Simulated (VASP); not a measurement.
# BaSn5 (P6/mmm) in VASP: a series of runs, part 2 of 2

VASP 6.6.1. The steps go on from the part before.

## Step 3: Single point, PBEsol

This run uses another cell than the first one, of 33.09 Å³/atom.

The input, INCAR:

```
PREC = Accurate
ENCUT = 520
EDIFF = 1E-6
ISMEAR = 1
SIGMA = 0.1
LREAL = F
LASPH = T
NELM = 100
ALGO = Normal
ISIF = 2
LWAVE = F
LCHARG = F
GGA = PS
NBANDS = 49
```

The input, KPOINTS:

```
Automatic mesh
0
Gamma
  6 6 4
```

The input, POSCAR:

```
BaSn5
1.0
    5.5273395742      0.0000000000      0.0000000000
   -2.7636697871      4.7868164947      0.0000000000
    0.0000000000      0.0000000000      7.5030912068
Ba Sn
1 5
Direct
    0.0000000000      0.0000000000      0.5000000000
    0.6666666667      0.3333333333      0.7959949600
    0.0000000000      0.0000000000      0.0000000000
    0.6666666667      0.3333333333      0.2040050400
    0.3333333333      0.6666666667      0.2040050400
    0.3333333333      0.6666666667      0.7959949600
```

Potentials or basis: VASP PAW PBE potentials, release 64 (Ba_sv, Sn_d).

Started as:

```bash
$ cat potpaw_PBE.64/Ba_sv/POTCAR potpaw_PBE.64/Sn_d/POTCAR > POTCAR
$ mpirun -np 1 vasp_std > vasp.out
```

It took 4.6 min on 1 thread of Intel Xeon Platinum 8488C (Sapphire Rapids), shared host; peak memory 0.4 GiB.

It converged, with:

```
Free energy            : -25.1761 eV
Pressure               : -4.2 GPa
Largest force          : 0.267 eV/Å
Band gap on the k mesh : zero (bands 40 and 41 overlap by 2.14 eV)
```

Forces in eV/Å, atoms in the order of the input:
```
Ba   0.000  0.000  0.000
Sn   0.000  0.000  0.267
Sn   0.000  0.000  0.000
Sn   0.000  0.000 -0.267
Sn   0.000  0.000 -0.267
Sn   0.000  0.000  0.267
```

Stress tensor (GPa, compression positive):
```
-3.88  0.00  0.00
 0.00 -3.88  0.00
 0.00  0.00 -4.94
```

Levels at points of the mesh, in eV from the Fermi level:
```
           k point  band 38  band 39  band 40  band 41  band 42  band 43
(0.00, 0.00, 0.00)    -1.39    -1.39    -0.63    -0.63     0.31     0.59
(0.50, 0.00, 0.00)    -1.78    -1.11     0.42     1.78     1.97     2.23
(0.00, 0.00, 0.50)    -1.60    -1.50    -1.30    -1.28    -1.28     0.72
(0.50, 0.00, 0.50)    -1.58    -0.34     0.87     0.90     1.18     1.59
```

Caveat: the cell stands under tension; the PAW data sets were made with another functional, which shifts forces and pressure a little; spin-orbit coupling is left out, which moves the levels of the heavy elements.

## Step 4: Single point, PBEsol

This run uses another cell than the first one, of 34.31 Å³/atom.

The input, INCAR:

```
SYSTEM = BaSn5
  PREC = Accurate
  ENCUT = 520
  EDIFF = 1E-6
  ISMEAR = 1
  SIGMA = 0.1
  LREAL = .False.
  LASPH = .True.
  NELM = 60
  ALGO = Normal
  ISIF = 2
  LWAVE = .False.
  LCHARG = .True.
  GGA = PS
  LELF = .True.
  LVHAR = .True.
  NBANDS = 49
```

The input, KPOINTS:

```
regular mesh
0
Gamma
  6 6 4
  0 0 0
```

POSCAR: that of step 3 with these lines changed.

```diff
@@ -2,5 +2,5 @@
 1.0
-    5.5273395742      0.0000000000      0.0000000000
-   -2.7636697871      4.7868164947      0.0000000000
-    0.0000000000      0.0000000000      7.5030912068
+    5.5947527982      0.0000000000      0.0000000000
+   -2.7973763991      4.8451980594      0.0000000000
+    0.0000000000      0.0000000000      7.5946013378
 Ba Sn
```

Potentials or basis: VASP PAW PBE potentials, release 64 (Ba_sv, Sn_d).

Started as:

```bash
$ cat potpaw_PBE.64/Ba_sv/POTCAR potpaw_PBE.64/Sn_d/POTCAR > POTCAR
$ mpirun -np 1 vasp_std > vasp.out
```

OUTCAR:

```text
SYSTEM = BaSn5
   PREC = Accurate
   ENCUT = 520
   EDIFF = 1E-6
   ISMEAR = 1
   LREAL = .False.
   LASPH = .True.
   NELM = 60
   ISIF = 2
   GGA = PS

 ion  position               nearest neighbor table
   1  0.000  0.000  0.500-   3 3.80   3 3.80   4 3.94   5 3.94   6 3.94   2 3.94   2 3.94   4 3.94
                             5 3.94   6 3.94   2 3.94   4 3.94   5 3.94   6 3.94
   2  0.667  0.333  0.796-   4 3.10   6 3.23   6 3.23   6 3.23   3 3.58   3 3.58   3 3.58   1 3.94
                             1 3.94   1 3.94
   3  0.000  0.000  0.000-   2 3.58   4 3.58   5 3.58   6 3.58   2 3.58   4 3.58   5 3.58   6 3.58
                             2 3.58   4 3.58   5 3.58   6 3.58   1 3.80   1 3.80
[... 1301 lines left out ...]
  Total       -6.2268343     -6.2268343     -7.3453317     -0.0000000     -0.0000000      0.0000000
  in kB      -48.4596721    -48.4596723    -57.1642587     -0.0000000     -0.0000000      0.0000000
  external PRESSURE =     -51.3612010 kB  Pullay stress =       0.0000000 kB

 VOLUME and BASIS-vectors are now :
 -----------------------------------------------------------------------------
  energy-cutoff  :      520.00
  volume of cell :      205.87
      direct lattice vectors                 reciprocal lattice vectors
     5.594752798  0.000000000  0.000000000     0.178738907  0.103194956  0.000000000
    -2.797376399  4.845198059  0.000000000     0.000000000  0.206389912  0.000000000
     0.000000000  0.000000000  7.594601338     0.000000000  0.000000000  0.131672481

 POSITION                                       TOTAL-FORCE (eV/Angst)
 -----------------------------------------------------------------------------------
      0.00000      0.00000      3.79730         0.000000     -0.000000      0.000000
      2.79738      1.61507      6.04526        -0.000000      0.000000      0.346081
      0.00000      0.00000      0.00000         0.000000     -0.000000      0.000000
      2.79738      1.61507      1.54934        -0.000000     -0.000000     -0.346081
     -0.00000      3.23013      1.54934         0.000000      0.000000     -0.346081
     -0.00000      3.23013      6.04526         0.000000     -0.000000      0.346081
 -----------------------------------------------------------------------------------
    total drift:                                0.000000      0.000000      0.000000

  FREE ENERGIE OF THE ION-ELECTRON SYSTEM (eV)
  ---------------------------------------------------
  free  energy   TOTEN  =       -24.9627162372 eV

  energy  without entropy=      -24.9604832723  energy(sigma->0) =      -24.96197192
```

stdout:

```text
POSCAR found type information on POSCAR BaSn
 POSCAR found :  2 types and       6 ions
 scaLAPACK will be used
 -----------------------------------------------------------------------------
|                                                                             |
|                                                                             |
|     You enforced a specific xc type in the INCAR file but a different       |
|     I HOPE YOU KNOW WHAT YOU ARE DOING!                                     |
|                                                                             |
 -----------------------------------------------------------------------------

 LDA part: xc-table for (Slater+PW92), standard interpolation
 POSCAR, INCAR and KPOINTS ok, starting setup
 FFT: planning ... GRIDC
 FFT: planning ... GRID_SOFT
 FFT: planning ... GRID
 WAVECAR not read
 entering main loop
```

It took 4.6 min on 1 thread of Intel Xeon Platinum 8488C (Sapphire Rapids), shared host; peak memory 0.39 GiB.

Results:

| Item | Value |
| --- | --- |
| Free energy | -24.9627 eV |
| Pressure | -5.1 GPa |
| Largest force | 0.346 eV/Å |
| Band gap on the k mesh | zero (bands 40 and 41 overlap by 2.05 eV) |

Forces on the atoms (eV/Å):
```
Ba   0.000  0.000  0.000
Sn   0.000  0.000  0.346
Sn   0.000  0.000  0.000
Sn   0.000  0.000 -0.346
Sn   0.000  0.000 -0.346
Sn   0.000  0.000  0.346
```

Levels at points of the mesh, in eV from the Fermi level:
| k point | band 37 | band 38 | band 39 | band 40 | band 41 | band 42 | band 43 | band 44 |
| --- | --- | --- | --- | --- | --- | --- | --- | --- |
| (0.00, 0.00, 0.00) | -2.16 | -1.31 | -1.31 | -0.58 | -0.58 | 0.32 | 0.58 | 0.71 |
| (0.50, 0.00, 0.00) | -1.76 | -1.69 | -1.11 | 0.36 | 1.69 | 1.94 | 2.21 | 2.35 |
| (0.00, 0.00, 0.50) | -1.50 | -1.50 | -1.45 | -1.22 | -1.20 | -1.20 | 0.65 | 1.50 |
| (0.50, 0.00, 0.50) | -1.61 | -1.51 | -0.32 | 0.85 | 0.86 | 1.08 | 1.51 | 2.05 |

Caveat: the cell stands under tension; the PAW data sets were made with another functional, which shifts forces and pressure a little; spin-orbit coupling is left out, which moves the levels of the heavy elements.

## Step 5: Overview

| cell | gap on the mesh (eV) | pressure (GPa) | largest force (eV/Å) |
| --- | --- | --- | --- |
| a = 5.458, b = 5.458, c = 7.409 Å, angles 90.0, 90.0, 120.0°, 6 atoms | none | -3.1 | 0.18 |
| a = 5.527, b = 5.527, c = 7.503 Å, angles 90.0, 90.0, 120.0°, 6 atoms | none | -4.2 | 0.27 |
| a = 5.595, b = 5.595, c = 7.595 Å, angles 90.0, 90.0, 120.0°, 6 atoms | none | -5.1 | 0.35 |

Alike in all rows: task single point; level PBEsol; potentials or basis VASP PAW PBE potentials, release 64 (Ba_sv, Sn_d); no spin polarisation; k mesh 6 × 6 × 4; cutoff (eV) 520; smearing methfessel-paxton 0.1 eV.

Caveats: the cell stands under tension; the PAW data sets were made with another functional, which shifts forces and pressure a little; spin-orbit coupling is left out, which moves the levels of the heavy elements.

Total energies depend on the potentials used, so only differences within one code and one set of settings carry meaning.
